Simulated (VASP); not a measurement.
# CdPt (P4/mmm) in VASP: single point with PBEsol+D3(BJ)

Aim: the single point of CdPt with PBEsol+D3(BJ).

All numbers are computed with VASP 6.6.1; they aren't measurements. Logs are shortened: lines on timing, memory, paths and dates and some standing lists are left out, and cuts for length are marked.

### Step 1. Starting point

It takes space group P4/mmm (No. 123, tetragonal). Conventional cell: a = 2.985 Å, b = 2.985 Å, c = 3.846 Å, α = 90.00°, β = 90.00°, γ = 90.00°. Cd (site symmetry 4/mmm) is surrounded by 8 Pt at 2.86 Å and 4 Cd at 2.99 Å. Around Pt (site symmetry 4/mmm) lie 8 Cd at 2.86 Å and 4 Pt at 2.99 Å.

The cell comes from a database or a generator and needn't be the stable form of this composition.

### Step 2. Single point, PBEsol+D3(BJ)

Contents of INCAR:

```
SYSTEM = CdPt
ALGO     = Normal         ! electronic algorithm
EDIFF    = 1E-6           ! SCF threshold, eV
ENCUT    = 520            ! plane-wave cutoff, eV
GGA      = PS             ! functional
ISIF     = 2              ! what is computed and relaxed
ISMEAR   = 1              ! smearing method
IVDW     = 12             ! dispersion correction
LASPH    = .TRUE.         ! aspherical terms in the spheres
LCHARG   = .FALSE.        ! write CHGCAR
LREAL    = .FALSE.        ! projectors in reciprocal space
LWAVE    = .FALSE.        ! write WAVECAR
NBANDS   = 18             ! bands
NELM     = 100            ! most SCF steps
PREC     = Accurate       ! precision mode
SIGMA    = 0.1            ! smearing width, eV
```

Contents of KPOINTS:

```
k-points
0
G
  7 7 6
  0 0 0
```

Contents of POSCAR:

```
CdPt
1.0
    2.9854560000      0.0000000000      0.0000000000
    0.0000000000      2.9854560000      0.0000000000
    0.0000000000      0.0000000000      3.8460530000
Cd Pt
1 1
Direct
    0.0000000000      0.0000000000      0.0000000000
    0.5000000000      0.5000000000      0.5000000000
```

Potentials or basis: VASP PAW PBE potentials, release 64 (Cd, Pt).

Started as:

```sh
$ cat potpaw_PBE.64/Cd/POTCAR potpaw_PBE.64/Pt/POTCAR > POTCAR
$ mpirun -np 1 vasp_std > vasp.out
```

OUTCAR:

```text
SYSTEM = CdPt
   EDIFF = 1E-6
   ENCUT = 520
   GGA = PS
   ISIF = 2
   ISMEAR = 1
   IVDW = 12
   LASPH = .TRUE.
   LREAL = .FALSE.
   NELM = 100
   PREC = Accurate
 IVDW          = 12

 ion  position               nearest neighbor table
   1  0.000  0.000  0.000-   2 2.86   2 2.86   2 2.86   2 2.86   2 2.86   2 2.86   2 2.86   2 2.86

   2  0.500  0.500  0.500-   1 2.86   1 2.86   1 2.86   1 2.86   1 2.86   1 2.86   1 2.86   1 2.86

  LATTYP: Found a simple tetragonal cell.
 ALAT       =     2.9854560000
 C/A-ratio  =     1.2882631665

  Lattice vectors:

 A1 = (   2.9854560000,   0.0000000000,   0.0000000000)
 A2 = (   0.0000000000,   2.9854560000,   0.0000000000)
 A3 = (   0.0000000000,   0.0000000000,   3.8460530000)

Analysis of symmetry for initial positions (statically):
=====================================================================
 Subroutine PRICEL returns:
 Original cell was already a primitive cell.

 Routine SETGRP: Setting up the symmetry group for a
 simple tetragonal supercell.

 Subroutine GETGRP returns: Found 16 space group operations
 (whereof 16 operations were pure point group operations)
 out of a pool of 16 trial point group operations.

The static configuration has the point symmetry D_4h.

Analysis of symmetry for dynamics (positions and initial velocities):
=====================================================================
 Subroutine PRICEL returns:
 Original cell was already a primitive cell.

 Routine SETGRP: Setting up the symmetry group for a
 simple tetragonal supercell.

 Subroutine GETGRP returns: Found 16 space group operations
 (whereof 16 operations were pure point group operations)
 out of a pool of 16 trial point group operations.

The dynamic configuration has the point symmetry D_4h.

 Subroutine INISYM returns: Found 16 space group operations
 (whereof 16 operations are pure point group operations),
 and found     1 'primitive' translations

----------------------------------------------------------------------------------------

                                     Primitive cell

  volume of cell :      34.2797

  direct lattice vectors                    reciprocal lattice vectors
     2.985456000  0.000000000  0.000000000     0.334957206  0.000000000  0.000000000
     0.000000000  2.985456000  0.000000000     0.000000000  0.334957206  0.000000000
     0.000000000  0.000000000  3.846053000     0.000000000  0.000000000  0.260006817

  length of vectors
     2.985456000  2.985456000  3.846053000     0.334957206  0.334957206  0.260006817

  position of ions in fractional coordinates (direct lattice)
     0.000000000  0.000000000  0.000000000
     0.500000000  0.500000000  0.500000000

  ion indices of the primitive-cell ions
   primitive index   ion index
                 1           1
                 2           2

----------------------------------------------------------------------------------------

 KPOINTS: k-points

Automatic generation of k-mesh.
 Grid dimensions read from file:
 generate k-points for:    7    7    6

 Generating k-lattice:

  Cartesian coordinates                     Fractional coordinates (reciprocal lattice)
     0.047851029  0.000000000  0.000000000     0.142857143  0.000000000  0.000000000
     0.000000000  0.047851029  0.000000000     0.000000000  0.142857143  0.000000000
     0.000000000  0.000000000  0.043334470     0.000000000  0.000000000  0.166666667

  Length of vectors
     0.047851029  0.047851029  0.043334470

  Shift w.r.t. Gamma in fractional coordinates (k-lattice)
     0.000000000  0.000000000  0.000000000

 Subroutine IBZKPT returns following result:
 ===========================================

 Found     40 irreducible k-points:

 Following reciprocal coordinates:
            Coordinates               Weight
  0.000000  0.000000  0.000000      1.000000
  0.142857  0.000000  0.000000      4.000000
  0.285714  0.000000  0.000000      4.000000
  0.428571  0.000000  0.000000      4.000000
  0.142857  0.142857  0.000000      4.000000
  0.285714  0.142857  0.000000      8.000000
[... 16 lines left out ...]
  0.285714  0.000000  0.333333      8.000000
  0.428571  0.000000  0.333333      8.000000
 [... further k-points ...]
   k-points           NKPTS =     40   k-points in BZ     NKDIM =     40   number of bands    NBANDS=     18
   number of dos      NEDOS =    301   number of ions     NIONS =      2
   total plane-waves  NPLWV =  17280
   dimension x,y,z NGX =    24 NGY =   24 NGZ =   30
   dimension x,y,z NGXF=    48 NGYF=   48 NGZF=   60
   ions per type =               1   1
   NGX,Y,Z   is equivalent  to a cutoff of  13.36, 13.36, 12.97 a.u.
   NGXF,Y,Z  is equivalent  to a cutoff of  26.73, 26.73, 25.94 a.u.
 SYSTEM =  CdPt
   PREC   = accura    normal or accurate (medium, high low for compatibility)
   ISTART =      0    job   : 0-new  1-cont  2-samecut
   ICHARG =      2    charge: 1-file 2-atom 10-const
   ISPIN  =      1    spin polarized calculation?
   LNONCOLLINEAR =      F non collinear calculations
   LSORBIT =      F    spin-orbit coupling
   LASPH  =      T    aspherical Exc in radial PAW
   ENCUT  =  520.0 eV  38.22 Ry    6.18 a.u.   5.55  5.55  7.15*2*pi/ulx,y,z
   NELM   =    100;   NELMIN=  2; NELMDL= -5     # of ELM steps
   EDIFF  = 0.1E-05   stopping-criterion for ELM
   LREAL  =      F    real-space projection
   EDIFFG = 0.1E-04   stopping-criterion for IOM
   NSW    =      0    number of steps for IOM
   IBRION =     -1    ionic relax: 0-MD 1-quasi-New 2-CG
   NFREE  =      0    steps in history (QN), initial steepest desc. (CG)
   ISIF   =      2    stress and relaxation
   ISYM   =      2    0-nonsym 1-usesym 2-fastsym
   POTIM  = 0.5000    time-step for ionic-motion
   TEBEG  =    0.0;   TEEND  =   0.0 temperature during run
   PSTRESS=    0.0 pullay stress
   NELECT =      22.0000    total number of electrons
   NUPDOWN=      -1.0000    fix difference up-down
   EMIN   =  10.00;   EMAX   =-10.00  energy-range for DOS
   EFERMI =   0.00;   METHOD = LEGACY
   ISMEAR =     1;   SIGMA  =   0.10  broadening in eV -4-tet -1-fermi 0-gaus
   EFERMI_NEDOS =   21; number of points for ismear=-14 and -15
   IALGO  =     38    algorithm
   IMIX   =      4    mixing-type and parameters
     AMIX     =   0.40;   BMIX     =  1.00
     AMIX_MAG =   1.60;   BMIX_MAG =  1.00
  volume/ion in A,a.u.               =      17.14       115.67
  Fermi-wavevector in a.u.,A,eV,Ry     =   1.412115  2.668511 27.130968  1.994070
  Thomas-Fermi vector in A             =   2.533897
   LORBIT       =      0    0 simple, 1 ext, 2 COOP (PROOUT), +10 PAW based schemes
   GGA     = PS    functional components
   LHFCALC =     F    Hartree Fock is set to
   AEXX    =    0.0000 exact exchange contribution
   IVDW    =    12    specifies the selected vdW correction
   LEPSILON=     F    determine dielectric tensor
   LRPA    =     F    only Hartree local field effects (RPA)
 non-spin polarized calculation
 Methfessel and Paxton  Order N= 1 SIGMA  =   0.10
  energy-cutoff  :      520.00
  volume of cell :       34.28
 maximum number of plane-waves:       942
 NGX is ok and might be reduce to    24
   NGX = 11   NGY = 11   NGZ = 15

 number of electron      22.0000004 magnetization

 Free energy of the ion-electron system (eV)
  ---------------------------------------------------
  ext. energy  EPLUGINS =         0.00000000
  ---------------------------------------------------
  free energy    TOTEN  =        -8.76961672 eV

  energy without entropy =       -8.76951260  energy(sigma->0) =       -8.76958201

 E-fermi :   6.2976     XC(G=0): -12.6606

 val. band max:        6.2352276503   @ k =   0.4286   0.1429   0.5000
 cond. band min:       6.3396429686   @ k =   0.4286   0.1429   0.5000
 fundamental gap:      0.1044153183
 Fermi energy:         6.2975947438

 k-point     1 :       0.0000    0.0000    0.0000
  band No.  band energies     occupation
      1      -3.1776      2.00000
      2      -3.0516      2.00000
      3      -2.7828      2.00000
      4      -1.9235      2.00000
      5      -1.9235      2.00000
      6      -1.6208      2.00000
[... 10 lines left out ...]
     17      21.5969      0.00000
     18      22.0355      0.00000

 k-point     2 :       0.1429    0.0000    0.0000
  band No.  band energies     occupation
      1      -2.9704      2.00000
      2      -2.7272      2.00000
      3      -2.6385      2.00000
      4      -2.0187      2.00000
      5      -1.8874      2.00000
      6      -1.7006      2.00000
[... 10 lines left out ...]
     17      21.8481      0.00000
     18      23.5506      0.00000

 k-point     3 :       0.2857    0.0000    0.0000
  band No.  band energies     occupation
      1      -2.7918      2.00000
      2      -2.2949      2.00000
      3      -2.2249      2.00000
      4      -1.8749      2.00000
      5      -1.8043      2.00000
      6      -1.4753      2.00000
[... 10 lines left out ...]
     17      20.6887      0.00000
     18      22.4896      0.00000

 k-point     4 :       0.4286    0.0000    0.0000
  band No.  band energies     occupation
      1      -2.6652      2.00000
      2      -2.3833      2.00000
      3      -2.0100      2.00000
      4      -1.9886      2.00000
      5      -1.7358      2.00000
      6       0.1588      2.00000
[... 375 lines left out ...]
      4      -1.8675      2.00000
      5      -1.6957      2.00000
      6      -1.0900      2.00000
[... 10 lines left out ...]
     17      20.8987      0.00000
     18      22.8996      0.00000

 k-point    23 :       0.2857    0.0000    0.3333
  band No.  band energies     occupation
      1      -2.7854      2.00000
      2      -2.6087      2.00000
      3      -2.0313      2.00000
      4      -1.9542      2.00000
      5      -1.8452      2.00000
      6      -0.0113      2.00000
[... 10 lines left out ...]
     17      21.1570      0.00000
     18      22.0038      0.00000

 k-point    24 :       0.4286    0.0000    0.3333
  band No.  band energies     occupation
      1      -2.8527      2.00000
      2      -2.7275      2.00000
      3      -2.1074      2.00000
      4      -1.8733      2.00000
      5      -1.7712      2.00000
      6       1.2620      2.00000
[... 10 lines left out ...]
     17      20.8621      0.00000
     18      22.0534      0.00000

 [... further k-points ...]

------------------------ aborting loop because EDIFF is reached ----------------------------------------

 Edisp (eV)   -1.17988

 E8    (eV) :    -0.7992

  FORCE on cell =-STRESS in cart. coord.  units (eV):
  Direction    XX          YY          ZZ          XY          YZ          ZX
  --------------------------------------------------------------------------------------
  -------------------------------------------------------------------------------------
  Total      -1.96174    -1.96174    -2.00507     0.00000    -0.00000     0.00000
  in kB     -91.68847   -91.68847   -93.71401     0.00000    -0.00000     0.00000
  external pressure =      -92.36 kB  Pullay stress =        0.00 kB

 VOLUME and BASIS-vectors are now :
 -----------------------------------------------------------------------------
  energy-cutoff  :      520.00
  volume of cell :       34.28
      direct lattice vectors                 reciprocal lattice vectors
     2.985456000  0.000000000  0.000000000     0.334957206  0.000000000  0.000000000
     0.000000000  2.985456000  0.000000000     0.000000000  0.334957206  0.000000000
     0.000000000  0.000000000  3.846053000     0.000000000  0.000000000  0.260006817

 POSITION                                       TOTAL-FORCE (eV/Angst)
 -----------------------------------------------------------------------------------
      0.00000      0.00000      0.00000         0.000000      0.000000      0.000000
      1.49273      1.49273      1.92303         0.000000      0.000000      0.000000
 -----------------------------------------------------------------------------------
    total drift:                                0.000000      0.000000     -0.000000

  FREE ENERGIE OF THE ION-ELECTRON SYSTEM (eV)
  ---------------------------------------------------
  free  energy   TOTEN  =        -9.9494998548 eV

  energy  without entropy=       -9.9493957266  energy(sigma->0) =       -9.94946515
```

Run time: 7.5 s. Hardware: 1 thread of Intel Xeon 6975P-C (Granite Rapids), shared host; peak memory 0.17 GiB.

What came out:

| Quantity | Value |
| --- | --- |
| Free energy | -9.9495 eV |
| Pressure | -9.2 GPa |
| Band gap on the k mesh | none (metal or under the smearing width) |
| Dispersion energy per atom | -0.590 eV |

Caveat: the PAW data sets were made with another functional, which shifts forces and pressure a little; pairwise dispersion overbinds metals, which lowers pressure and volume.
